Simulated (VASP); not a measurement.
# HfV2 (Fd-3m) in VASP: single point with r2SCAN

Aim: the single point of HfV2 with r2SCAN.

Program: VASP 6.6.1. These are calculated values, not measurements. Logs are shortened: lines on timing, memory, paths and dates and some standing lists are left out, and cuts for length are marked.

## 1. The cell of the first run

Symmetry: Fd-3m, No. 227, cubic system. The conventional cell has a = 7.308 Å, b = 7.308 Å, c = 7.308 Å, α = 90.00°, β = 90.00°, γ = 90.00°. Within 4.0 Å of Hf (site symmetry -43m) lie 12 V at 3.03 Å and 4 Hf at 3.16 Å. Within 3.4 Å of V (site symmetry -3m) lie 6 V at 2.58 Å and 6 Hf at 3.03 Å.

## 2. Single point, r2SCAN, collinear spin, ferrimagnetic start (16.26 Å³/atom)

The input, POSCAR:

```
HfV2
1.0
    0.0000000000      3.6540982455      3.6540982455
    3.6540982455      0.0000000000      3.6540982455
    3.6540982455      3.6540982455      0.0000000000
Hf V
2 4
Direct
    0.5000000000      0.5000000000      0.5000000000
    0.7500000000      0.7500000000      0.7500000000
    0.1250000000      0.1250000000      0.1250000000
    0.6250000000      0.1250000000      0.1250000000
    0.1250000000      0.1250000000      0.6250000000
    0.1250000000      0.6250000000      0.1250000000
```

The input, INCAR.step1:

```
PREC = Accurate
ENCUT = 520
ISMEAR = 0
SIGMA = 0.1
LREAL = F
LASPH = T
NELM = 150
ISPIN = 2
MAGMOM = -0.16 -0.16 0.91 0.91 0.91 0.91
LMAXMIX = 4
NBANDS = 49
GGA = PE
ALGO = Normal
EDIFF = 1E-4
LWAVE = T
LCHARG = F
```

The input, INCAR.step2:

```
PREC = Accurate
ENCUT = 520
EDIFF = 1E-6
ISMEAR = 0
SIGMA = 0.1
LREAL = F
LASPH = T
NELM = 150
ALGO = Normal
ISIF = 2
LWAVE = F
LCHARG = T
ISPIN = 2
MAGMOM = -0.16 -0.16 0.91 0.91 0.91 0.91
LORBIT = 11
LMAXMIX = 4
METAGGA = R2SCAN
LMIXTAU = T
LELF = T
LVHAR = T
NBANDS = 49
ISTART = 1
```

The input, KPOINTS:

```
Automatic mesh
0
Gamma
  8 8 8
```

Potentials or basis: VASP PAW PBE potentials, release 64 (Hf_pv, V_sv).

On the command line:

```
> cat potpaw_PBE.64/Hf_pv/POTCAR potpaw_PBE.64/V_sv/POTCAR > POTCAR
> cp INCAR.step1 INCAR
> mpirun -np 1 vasp_std > vasp.out
> cp INCAR.step2 INCAR
> mpirun -np 1 vasp_std > vasp.out
```

OUTCAR:

```text
PREC = Accurate
   ENCUT = 520
   EDIFF = 1E-6
   ISMEAR = 0
   LREAL = F
   LASPH = T
   NELM = 150
   ISIF = 2
   ISPIN = 2
   LORBIT = 11
   METAGGA = R2SCAN
   ISTART = 1

 ion  position               nearest neighbor table
   1  0.500  0.500  0.500-   3 3.03   3 3.03   4 3.03   5 3.03   6 3.03   5 3.03   3 3.03   4 3.03
                             6 3.03   6 3.03   5 3.03   4 3.03   2 3.16   2 3.16   2 3.16   2 3.16
   2  0.750  0.750  0.750-   4 3.03   5 3.03   6 3.03   3 3.03   3 3.03   6 3.03   3 3.03   4 3.03
                             5 3.03   4 3.03   5 3.03   6 3.03   1 3.16   1 3.16   1 3.16   1 3.16
   3  0.125  0.125  0.125-   4 2.58   5 2.58   6 2.58   5 2.58   6 2.58   4 2.58   1 3.03   2 3.03
                             1 3.03   2 3.03   1 3.03   2 3.03
   4  0.625  0.125  0.125-   3 2.58   5 2.58   6 2.58   3 2.58   5 2.58   6 2.58   1 3.03   2 3.03
                             2 3.03   1 3.03   2 3.03   1 3.03
   5  0.125  0.125  0.625-   3 2.58   3 2.58   4 2.58   6 2.58   6 2.58   4 2.58   1 3.03   2 3.03
                             1 3.03   2 3.03   1 3.03   2 3.03
   6  0.125  0.625  0.125-   3 2.58   5 2.58   3 2.58   4 2.58   5 2.58   4 2.58   1 3.03   2 3.03
                             1 3.03   2 3.03   1 3.03   2 3.03

  LATTYP: Found a face centered cubic cell.
 ALAT       =     7.3081964910

  Lattice vectors:

 A1 = (   0.0000000000,   3.6540982455,   3.6540982455)
 A2 = (   3.6540982455,   0.0000000000,   3.6540982455)
 A3 = (   3.6540982455,   3.6540982455,   0.0000000000)

Analysis of symmetry for initial positions (statically):
=====================================================================
 Subroutine PRICEL returns:
 Original cell was already a primitive cell.

 Routine SETGRP: Setting up the symmetry group for a
 face centered cubic supercell.

 Subroutine GETGRP returns: Found 48 space group operations
 (whereof 24 operations were pure point group operations)
 out of a pool of 48 trial point group operations.

The static configuration has the point symmetry T_d .
 The point group associated with its full space group is O_h .

Analysis of symmetry for dynamics (positions and initial velocities):
=====================================================================
 Subroutine PRICEL returns:
 Original cell was already a primitive cell.

 Routine SETGRP: Setting up the symmetry group for a
 face centered cubic supercell.

 Subroutine GETGRP returns: Found 48 space group operations
 (whereof 24 operations were pure point group operations)
 out of a pool of 48 trial point group operations.

The dynamic configuration has the point symmetry T_d .
 The point group associated with its full space group is O_h .

Analysis of structural, dynamic, and magnetic symmetry:
=====================================================================
 Subroutine PRICEL returns:
 Original cell was already a primitive cell.

 Routine SETGRP: Setting up the symmetry group for a
 face centered cubic supercell.

 Subroutine GETGRP returns: Found 48 space group operations
 (whereof 24 operations were pure point group operations)
 out of a pool of 48 trial point group operations.

The overall configuration has the point symmetry T_d .
 The point group associated with its full space group is O_h .

 Subroutine INISYM returns: Found 48 space group operations
 (whereof 24 operations are pure point group operations),
 and found     1 'primitive' translations

----------------------------------------------------------------------------------------

                                     Primitive cell

  volume of cell :      97.5822

  direct lattice vectors                    reciprocal lattice vectors
     0.000000000  3.654098246  3.654098246    -0.136832665  0.136832665  0.136832665
     3.654098246  0.000000000  3.654098246     0.136832665 -0.136832665  0.136832665
     3.654098246  3.654098246  0.000000000     0.136832665  0.136832665 -0.136832665

  length of vectors
     5.167675297  5.167675297  5.167675297     0.237001127  0.237001127  0.237001127

  position of ions in fractional coordinates (direct lattice)
     0.500000000  0.500000000  0.500000000
     0.750000000  0.750000000  0.750000000
     0.125000000  0.125000000  0.125000000
     0.625000000  0.125000000  0.125000000
     0.125000000  0.125000000  0.625000000
     0.125000000  0.625000000  0.125000000

  ion indices of the primitive-cell ions
   primitive index   ion index
                 1           1
                 2           2
                 3           3
                 4           4
                 5           5
                 6           6

----------------------------------------------------------------------------------------

 KPOINTS: Automatic mesh

Automatic generation of k-mesh.
 Grid dimensions read from file:
 generate k-points for:    8    8    8

 Generating k-lattice:

  Cartesian coordinates                     Fractional coordinates (reciprocal lattice)
    -0.017104083  0.017104083  0.017104083     0.125000000  0.000000000  0.000000000
     0.017104083 -0.017104083  0.017104083     0.000000000  0.125000000  0.000000000
     0.017104083  0.017104083 -0.017104083     0.000000000  0.000000000  0.125000000

  Length of vectors
     0.029625141  0.029625141  0.029625141

  Shift w.r.t. Gamma in fractional coordinates (k-lattice)
     0.000000000  0.000000000  0.000000000

 Subroutine IBZKPT returns following result:
 ===========================================

 Found     29 irreducible k-points:

 Following reciprocal coordinates:
            Coordinates               Weight
  0.000000  0.000000  0.000000      1.000000
  0.125000  0.000000  0.000000      8.000000
  0.250000  0.000000  0.000000      8.000000
  0.375000  0.000000  0.000000      8.000000
  0.500000  0.000000  0.000000      4.000000
  0.125000  0.125000  0.000000      6.000000
[... 16 lines left out ...]
  0.500000  0.250000  0.125000     48.000000
 -0.375000  0.250000  0.125000     24.000000
 [... further k-points ...]
   k-points           NKPTS =     29   k-points in BZ     NKDIM =     29   number of bands    NBANDS=     49
   number of dos      NEDOS =    301   number of ions     NIONS =      6
   total plane-waves  NPLWV =  64000
   dimension x,y,z NGX =    40 NGY =   40 NGZ =   40
   dimension x,y,z NGXF=    80 NGYF=   80 NGZF=   80
   ions per type =               2   4
   NGX,Y,Z   is equivalent  to a cutoff of  12.87, 12.87, 12.87 a.u.
   NGXF,Y,Z  is equivalent  to a cutoff of  25.74, 25.74, 25.74 a.u.
 SYSTEM =  unknown system
   PREC   = accura    normal or accurate (medium, high low for compatibility)
   ISTART =      1    job   : 0-new  1-cont  2-samecut
   ICHARG =      0    charge: 1-file 2-atom 10-const
   ISPIN  =      2    spin polarized calculation?
   LNONCOLLINEAR =      F non collinear calculations
   LSORBIT =      F    spin-orbit coupling
   LASPH  =      T    aspherical Exc in radial PAW
   ENCUT  =  520.0 eV  38.22 Ry    6.18 a.u.   9.61  9.61  9.61*2*pi/ulx,y,z
   NELM   =    150;   NELMIN=  2; NELMDL=  0     # of ELM steps
   EDIFF  = 0.1E-05   stopping-criterion for ELM
   LREAL  =      F    real-space projection
   EDIFFG = 0.1E-04   stopping-criterion for IOM
   NSW    =      0    number of steps for IOM
   IBRION =     -1    ionic relax: 0-MD 1-quasi-New 2-CG
   NFREE  =      0    steps in history (QN), initial steepest desc. (CG)
   ISIF   =      2    stress and relaxation
   ISYM   =      2    0-nonsym 1-usesym 2-fastsym
   POTIM  = 0.5000    time-step for ionic-motion
   TEBEG  =    0.0;   TEEND  =   0.0 temperature during run
   PSTRESS=    0.0 pullay stress
   NELECT =      72.0000    total number of electrons
   NUPDOWN=      -1.0000    fix difference up-down
   EMIN   =  10.00;   EMAX   =-10.00  energy-range for DOS
   EFERMI =   0.00;   METHOD = LEGACY
   ISMEAR =     0;   SIGMA  =   0.10  broadening in eV -4-tet -1-fermi 0-gaus
   EFERMI_NEDOS =   21; number of points for ismear=-14 and -15
   IALGO  =     38    algorithm
   IMIX   =      4    mixing-type and parameters
     AMIX     =   0.40;   BMIX     =  1.00
     AMIX_MAG =   1.60;   BMIX_MAG =  1.00
  volume/ion in A,a.u.               =      16.26       109.75
  Fermi-wavevector in a.u.,A,eV,Ry     =   1.479320  2.795509 29.774819  2.188387
  Thomas-Fermi vector in A             =   2.593492
   LORBIT       =     11    0 simple, 1 ext, 2 COOP (PROOUT), +10 PAW based schemes
   METAGGA = R2SCAN    functional components
   LHFCALC =     F    Hartree Fock is set to
   AEXX    =    0.0000 exact exchange contribution
   IVDW    =     0    specifies the selected vdW correction
   LEPSILON=     F    determine dielectric tensor
   LRPA    =     F    only Hartree local field effects (RPA)
 spin polarized calculation
 Gauss-broadening in eV      SIGMA  =   0.10
  energy-cutoff  :      520.00
  volume of cell :       97.58
 maximum number of plane-waves:      2685
 NGX is ok and might be reduce to    40
   NGX = 19   NGY = 19   NGZ = 19

 number of electron      71.9999975 magnetization       0.0015407

 number of electron      71.9999975 magnetization      -0.0042355

 Free energy of the ion-electron system (eV)
  ---------------------------------------------------
  ext. energy  EPLUGINS =         0.00000000
  ---------------------------------------------------
  free energy    TOTEN  =      -146.49854066 eV

  energy without entropy =     -146.41907412  energy(sigma->0) =     -146.45880739

 E-fermi :   7.1325     XC(G=0): -13.2725

 val. band max:        7.1261848032   @ k =   0.3750   0.2500   0.0000
 cond. band min:       7.1379039856   @ k =  -0.3750   0.2500   0.1250
 fundamental gap:      0.0117191824
 Fermi energy:         7.1325459692

 spin component 1

 k-point     1 :       0.0000    0.0000    0.0000
  band No.  band energies     occupation
      1     -58.8809      1.00000
      2     -58.6938      1.00000
      3     -58.6938      1.00000
      4     -58.6938      1.00000
      5     -32.2048      1.00000
      6     -31.7656      1.00000
[... 40 lines left out ...]
     47      11.0792      0.00000
     48      11.0792      0.00000
[... 1171 lines left out ...]
     47      10.2922      0.00000
     48      10.4563      0.00000

 [... further k-points ...]

 spin component 2

 k-point     1 :       0.0000    0.0000    0.0000
  band No.  band energies     occupation
      1     -58.8808      1.00000
      2     -58.6937      1.00000
      3     -58.6937      1.00000
      4     -58.6937      1.00000
      5     -32.2044      1.00000
      6     -31.7656      1.00000
[... 40 lines left out ...]
     47      11.0785      0.00000
     48      11.0785      0.00000
[... 1171 lines left out ...]
     47      10.2916      0.00000
     48      10.4561      0.00000

 [... further k-points ...]

 [bands above 48 left out]

------------------------ aborting loop because EDIFF is reached ----------------------------------------

  FORCE on cell =-STRESS in cart. coord.  units (eV):
  Direction    XX          YY          ZZ          XY          YZ          ZX
  --------------------------------------------------------------------------------------
  -------------------------------------------------------------------------------------
  Total       -0.6475381     -0.6475381     -0.6475381      0.0000000     -0.0000000      0.0000000
  in kB      -10.6317629    -10.6317629    -10.6317629      0.0000000     -0.0000000      0.0000000
  external PRESSURE =     -10.6317629 kB  Pullay stress =       0.0000000 kB

 VOLUME and BASIS-vectors are now :
 -----------------------------------------------------------------------------
  energy-cutoff  :      520.00
  volume of cell :       97.58
      direct lattice vectors                 reciprocal lattice vectors
     0.000000000  3.654098246  3.654098246    -0.136832665  0.136832665  0.136832665
     3.654098246  0.000000000  3.654098246     0.136832665 -0.136832665  0.136832665
     3.654098246  3.654098246  0.000000000     0.136832665  0.136832665 -0.136832665

 POSITION                                       TOTAL-FORCE (eV/Angst)
 -----------------------------------------------------------------------------------
      3.65410      3.65410      3.65410         0.000000      0.000000      0.000000
      5.48115      5.48115      5.48115        -0.000000     -0.000000     -0.000000
      0.91352      0.91352      0.91352        -0.000000     -0.000000      0.000000
      0.91352      2.74057      2.74057        -0.000000     -0.000000      0.000000
      2.74057      2.74057      0.91352        -0.000000     -0.000000      0.000000
      2.74057      0.91352      2.74057        -0.000000     -0.000000      0.000000
 -----------------------------------------------------------------------------------
    total drift:                                0.000000     -0.000000      0.000000

  FREE ENERGIE OF THE ION-ELECTRON SYSTEM (eV)
  ---------------------------------------------------
  free  energy   TOTEN  =      -146.4985406582 eV

  energy  without entropy=     -146.4190741192  energy(sigma->0) =     -146.45880739

 total charge

# of ion       s       p       d       tot
------------------------------------------
    1        0.388   6.476   1.541   8.406
    2        0.388   6.476   1.541   8.406
    3        2.351   6.202   3.079  11.633
    4        2.351   6.202   3.079  11.633
    5        2.351   6.202   3.079  11.633
    6        2.351   6.202   3.079  11.633
--------------------------------------------------
tot         10.181  37.763  15.399  63.343

 magnetization (x)

# of ion       s       p       d       tot
------------------------------------------
    1       -0.000  -0.000  -0.001  -0.001
    2       -0.000  -0.000  -0.001  -0.001
    3        0.000  -0.000  -0.000  -0.000
    4        0.000  -0.000  -0.000  -0.000
    5        0.000  -0.000  -0.000  -0.000
    6        0.000  -0.000  -0.000  -0.000
--------------------------------------------------
tot         -0.000  -0.001  -0.002  -0.003
```

It took 12 min on 1 thread of Intel Xeon 6975P-C (Granite Rapids), shared host; peak memory 0.44 GiB.

What came out:

```yaml
Free_energy: -146.4985 eV
Pressure: -1.1 GPa
Band_gap_on_the_k_mesh: zero (filled and empty bands overlap)
Net_moment: 0.00 μB per cell
Valence_electrons_inside_the_program's_atomic_spheres: Hf 8.41; V 11.63
```

Caveat: the moments typed at the start vanished in this run; the PAW data sets were made with another functional, which shifts forces and pressure a little; spin-orbit coupling is left out, which moves the levels of the heavy elements.
